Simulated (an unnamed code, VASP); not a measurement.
# KTaO3 in two plane-wave programs, part 2 of 2

Wanted: the spread between two codes on one cell, functional and k mesh.

VASP 6.6.1 and the unnamed code.

So far: Starting point; VASP: relaxation of cell and atoms, r2SCAN.

## Step 3: unnamed code: relaxation of cell and atoms, r2SCAN

Level of this step: the unnamed code beside VASP: Kohn-Sham DFT, plane waves, r2SCAN (unnamed code).

The unnamed code runs on its default PAW (the set named soft_2) files.

The same cell, functional, mesh and smearing now go to the unnamed code, which takes its cutoff from its data sets.

Input file input.yaml:

```yaml
crystal:
  lattice:
    - [3.9883, 0.0, 0.0]
    - [0.0, 3.9883, 0.0]
    - [0.0, 0.0, 3.9883]
  atoms:
    - { symbol: Ta, position: [0.0, 0.0, 0.0] }
    - { symbol: K, position: [0.5, 0.5, 0.5] }
    - { symbol: O, position: [0.0, 0.0, 0.5] }
    - { symbol: O, position: [0.0, 0.5, 0.0] }
    - { symbol: O, position: [0.5, 0.0, 0.0] }
hamiltonian:
  xc: r2scan
  pseudopotentials: { kind: paw }
kpoints:
  mp_grid: { grid: [6, 6, 6] }
scf:
  occupations: { method: gaussian, width: 0.03 }
relax:
  f_tol: 0.01
  max_steps: 60
  cell: { stress_tol: 0.05 }
output:
  forces: true
  stress: true
```

Started as:

```console
dft run input.yaml --threads 4 --pin off --max-ram 9216MiB --backend cpu --events-out ev --progress --plain --runs-dir out
```

Numbers of over 12 decimals in the logs are rounded to 6 here.

Output:

```text
Engine: dft, aarch64-unknown-linux-gnu
Pseudopotentials: kind: paw
Pseudopotential: Ta, paw, valence charge 13, recommended cutoff 500 eV (meta_gga), Ta.paw
Pseudopotential: K, paw, valence charge 9, recommended cutoff 500 eV (meta_gga), K.paw
Pseudopotential: O, paw, valence charge 6, recommended cutoff 500 eV (meta_gga), O.paw
Functional definition: r2SCAN
  parameter k0 = 0.174
  parameter k1 = 0.065
  parameter a1 = 4.9479
  exchange = r2scan_x(k0 = k0, k1 = k1, a1 = a1)
  correlation = r2scan_c
Crystal: 5 atoms, lattice volume = 63.440 Å³
Basis set: ecut = 500 eV, 1575 PW (Γ), exchange–correlation on 120×120×120 points (64 copies of the dense FFT grid, shifted against one another)
Bands: 25, of which v1, the nominal top of the filled ones, is band 20 counted from 1 (19 counted from 0)
Symmetry: 48 space group operations
Space group: Pm-3m (ITA 221), of the structure as read, at distance tolerance 4.0e-5 Å
k-points: 20 of 216
Non-local potential: Ta, projectors of the file, l = 0: 3, l = 1: 2, l = 2: 2, l = 3: 1
Non-local potential: K, projectors of the file, l = 0: 3, l = 1: 2, l = 2: 2
Non-local potential: O, projectors of the file, l = 0: 2, l = 1: 2, l = 2: 1
PAW form: soft (Blöchl's): semilocal exchange-correlation on the pseudo side does not see the compensation charge
PAW frozen core: Ta, regenerated for the run's functional (the file was generated under x = pbe(κ = 0.804, μ = 0.219515), c = pbe(β = 0.066725))
PAW frozen core: K, regenerated for the run's functional (the file was generated under x = pbe(κ = 0.804, μ = 0.219515), c = pbe(β = 0.066725))
PAW frozen core: O, regenerated for the run's functional (the file was generated under x = pbe(κ = 0.804, μ = 0.219515), c = pbe(β = 0.066725))
PAW one-centre angular grid: Ta, 590 points (default); XC on 160 Gauss nodes
PAW one-centre angular grid: K, 302 points (default); XC on 160 Gauss nodes
PAW one-centre angular grid: O, 302 points (default); XC on 160 Gauss nodes
Initial density: superposition of atomic densities (neutral atoms: chi_scale 0, normalization atom), corrected by the library's trained network
Initial wavefunctions: pseudopotential atomic-orbital guess
Functional: x = r2scan, c = r2scan; τ floored in thin density (d = 2e-4 eV/Å³)
SCF iter   1: F=—  HF=-13199.317450 eV  |F-HF|=—  |Δ(HF+E_count)|=         —  Δρ=1.01e-2  dr2=7.51e-2  dr2_τ=2.48e-1  ethr=1.77e-3  ⟨swp⟩=6.2  Hψ=2490  notcnv=0
preconditioner: auto → Resta (q_TF=auto, 2.526 Å⁻¹)  ε∞=4.2  [insulator: Δε(μ)=2.853 eV  Ē_g=14.166 eV  σ=0.030 eV  W_gap=1.00  n_scr=18 (ndim 8)  ℏωp=25.5 eV  f_vac=0.013  D(μ)=0.00/eV (n_scr^D=0)  ε∞_Penn≈4.2]
SCF iter   2: F=—  HF=-13199.385641 eV  |F-HF|=—  |Δ(HF+E_count)|=   6.82e-2  Δρ=5.15e-3  dr2=6.98e-3  dr2_τ=3.60e-3  ethr=1.88e-4  ⟨swp⟩=2.3  Hψ=1047  notcnv=0  defer=20
SCF iter   3: F=—  HF=-13199.385843 eV  |F-HF|=—  |Δ(HF+E_count)|=   2.02e-4  Δρ=2.09e-3  dr2=1.68e-3  dr2_τ=1.84e-4  ethr=1.75e-5  ⟨swp⟩=1.1  Hψ=481  notcnv=0  defer=20
SCF iter   4: F=—  HF=-13199.385799 eV  |F-HF|=—  |Δ(HF+E_count)|=   4.43e-5  Δρ=2.70e-4  dr2=2.60e-5  dr2_τ=5.50e-6  ethr=4.19e-6  ⟨swp⟩=2.9  Hψ=853  notcnv=0  defer=20
SCF iter   5: F=—  HF=-13199.385813 eV  |F-HF|=—  |Δ(HF+E_count)|=   1.39e-5  Δρ=7.62e-5  dr2=4.18e-6  dr2_τ=2.62e-7  ethr=6.49e-8  ⟨swp⟩=2.6  Hψ=899  notcnv=0  defer=20
SCF iter   6: F=—  HF=-13199.385813 eV  |F-HF|=—  |Δ(HF+E_count)|=   8.74e-8  Δρ=1.50e-5  dr2=1.35e-7  dr2_τ=1.84e-8  ethr=1.05e-8  ⟨swp⟩=2.0  Hψ=759  notcnv=0  defer=20
SCF iter   7: F=-13199.385813 eV  HF=-13199.385813 eV  |F-HF|=2.76e-9  |Δ(HF+E_count)|=   1.42e-8  Δρ=4.02e-6  dr2=1.03e-8  dr2_τ=4.34e-10  ethr=2.50e-10  ⟨swp⟩=4.1  Hψ=1543  notcnv=0
SCF 1 converged in 7 iterations: F = -13199.385813 eV  dr2 = 1.03e-8
  greatest PAW one-centre occupation: 0.998 electrons in one spin orbital (limit 2), on the Ta atom at site 0 (counted from 0), in its partial waves of l = 0
relax step   1: F+E_penalty+E_count = -13199.38581263 eV  Δ(F+E_penalty+E_count) = +0.000e0 eV  max|allowed force component| = 2.495e-29 eV/Å  Δτ_max = 0.0000 Å  P = +0.296 GPa  Ω = 63.440 Å³  (7 SCF iters, dr2 threshold 1.00e-7 eV, accepted)
[...]
relax step   2: F+E_penalty+E_count = -13199.38584089 eV  Δ(F+E_penalty+E_count) = -2.826e-5 eV  max|allowed force component| = 5.160e-30 eV/Å  Δτ_max = 0.0000 Å  P = -0.074 GPa  Ω = 63.553 Å³  energy of the carried Pulay correction = -4.946e-5 eV  (5 SCF iters, dr2 threshold 2.20e-7 eV, accepted)
[...]
relax step   3: F+E_penalty+E_count = -13199.38585608 eV  Δ(F+E_penalty+E_count) = -1.519e-5 eV  max|allowed force component| = 3.241e-30 eV/Å  Δτ_max = 0.0000 Å  P = -0.001 GPa  Ω = 63.530 Å³  energy of the carried Pulay correction = -3.954e-5 eV  (4 SCF iters, dr2 threshold 1.38e-8 eV, accepted)
[...]
relax step   4: F+E_penalty+E_count = -13199.38587831 eV  Δ(F+E_penalty+E_count) = -2.223e-5 eV  max|allowed force component| = 4.575e-30 eV/Å  Δτ_max = 0.0000 Å  P = -0.000 GPa  Ω = 63.530 Å³  stress off target by 3.76e-4 GPa  SCF on the basis re-selected at this cell (its energy is not comparable with the rows above)  (4 SCF iters)
basis re-selected at this cell: Δ(F+E_penalty+E_count) = -2.223e-5 eV, ΔP = +0.000 GPa vs the last step (what re-selecting the basis moved, of the pressure what is left beyond the Pulay correction that the steps carried, after the strain that the cell walked since its last selection, with what the two solves' SCF thresholds leave and, on support functions, any second-order correction that the steps lacked; it is no m [...]
SCF converged after 4 iterations
Free energy (F): -13199.385878 eV
Harris-Foulkes:  -13199.385878 eV  (|F-HF|=5.46e-12)
Internal energy: -13199.385878 eV  (E = F + TS)
E sigma→0 (E₀):  -13199.385878 eV
Fermi energy:    9.692422 eV
--- Per-component energies (eV) ---
  E_band       = -289.470276
  E_kinetic    = 1149.440245
  E_local      = -2224.294127  (includes V_loc(G=0)·N_el)
  E_nonlocal   = 168.534267
  E_hartree    = 778.769746
  E_xc         = -559.899518
  E_vxc        = -726.487556  (∫ρ·V_xc dr)
  E_paw        = -9690.885894  (= ΣΔE_a)
  E_vpaw       = -256.488531  (= ΣTr[D̂ρ^β])
  E_aug_tail   = 0.003110  (compensation charges beyond the density's cutoff)
  E_vtau       = 42.282961  (kinetic-family band-sum trace: ∫τ·v_τ [+ j·A + Jᵃ·Aᵃ] dr)
  E_ewald      = -2820.005419
  E_core_change = -1.048288  (= ΣΔE_core)
  E_smearing   = -0.000000  (= −TS)
  E_closure    = 0.000000  (closes the sum)
  Σ components = -13199.385878   (vs F -13199.385878, Δ=0.00e0)
--- Forces (eV/Å), atoms counted from 1 ---
  atom   1  Ta     0.00000000    -0.00000000    -0.00000000
  atom   2  K      0.00000000     0.00000000    -0.00000000
  atom   3  O      0.00000000     0.00000000    -0.00000000
  atom   4  O     -0.00000000    -0.00000000     0.00000000
  atom   5  O     -0.00000000     0.00000000    -0.00000000
  max |Σ_I F_I| component: 4.11e-30 eV/Å
--- Stress (GPa, compression-positive) ---
       -0.000376      -0.000000       0.000000
       -0.000000      -0.000376       0.000000
        0.000000       0.000000      -0.000376
  P = ⅓ Tr σ = -0.0004 GPa (-0.004 kbar)
--- Relaxed structure (3 steps of the walk, 3 accepted, 1 SCFs on fresh bases) ---
  F+E_penalty+E_count = -13199.38587831 eV   max|allowed force component| = 4.575e-30 eV/Å   (the final SCF, on the basis selected at the relaxed cell)
  cell:  # Å, volume = 63.5300 Å³
    - [3.990184, 0.0, 0]
    - [0, 3.990184, 0.0]
    - [0.0, 0.0, 3.990184]
  atoms:
    - { symbol: Ta, position: [0, 0, 0] }
    - { symbol: K, position: [0.5, 0.5, 0.5] }
    - { symbol: O, position: [0, 0, 0.5] }
    - { symbol: O, position: [0, 0.5, 0] }
    - { symbol: O, position: [0.5, 0, 0] }
```

Run time: 3.8 s. Hardware: 4 threads of Arm Neoverse V2, shared host; peak memory 0.49 GiB.

## Step 4: Differences

Known differences besides the PAW data sets themselves: VASP keeps PBE cores, the unnamed code makes them for the functional; both relaxations stop at a tolerance, which leaves soft axes loose, and VASP keeps its plane-wave basis; the data sets hold 40 valence electrons in the unnamed code (default PAW (the set named soft_2) files) and 38 in VASP; the cutoff is 500 eV in the unnamed code and 520 eV in VASP; the unnamed code adds a Pulay correction to the stress that steers its cell, VASP none. Total energies have different zeros and are not compared.

Compared:

| quantity | unnamed code | VASP | difference |
| --- | --- | --- | --- |
| volume (Å³) | 63.53 | 63.80 | -0.43 % |
| edge a after relaxation, in the typed setting (Å) | 3.990 | 3.996 | -0.14 % |

The walks stopped with 0.00 GPa left in the unnamed code and 0.01 GPa in VASP; each walk ends within a tolerance, so the volume difference is uncertain by about these residues over the bulk modulus, most in soft cells.

## Step 5: Summary of results

```json
{
  "difference in volume (relaxation of cell and atoms, r2SCAN)": "-0.43 %"
}
```

**Reading.** The difference in volume is -0.43 % (relaxation of cell and atoms, r2SCAN), within the 1.2 % picked in this series as the mark of a large difference, as far as the stopping tolerances let one tell. Differences of this kind measure data sets and numerical settings, not the functional's error against experiment.

[Lines on the potential files, build, host, timing and source positions are cut from VASP's logs without a mark.]

[Logs are printed without paths, hosts, clocks, repeated set-up lines and the standing remarks that a program may print on its own settings, such as how far it seeks lower states.]

[Hosts, paths, dates, database ids (printed as entryN), source tags and the programs' standing remarks are cut or masked in the printed files.]
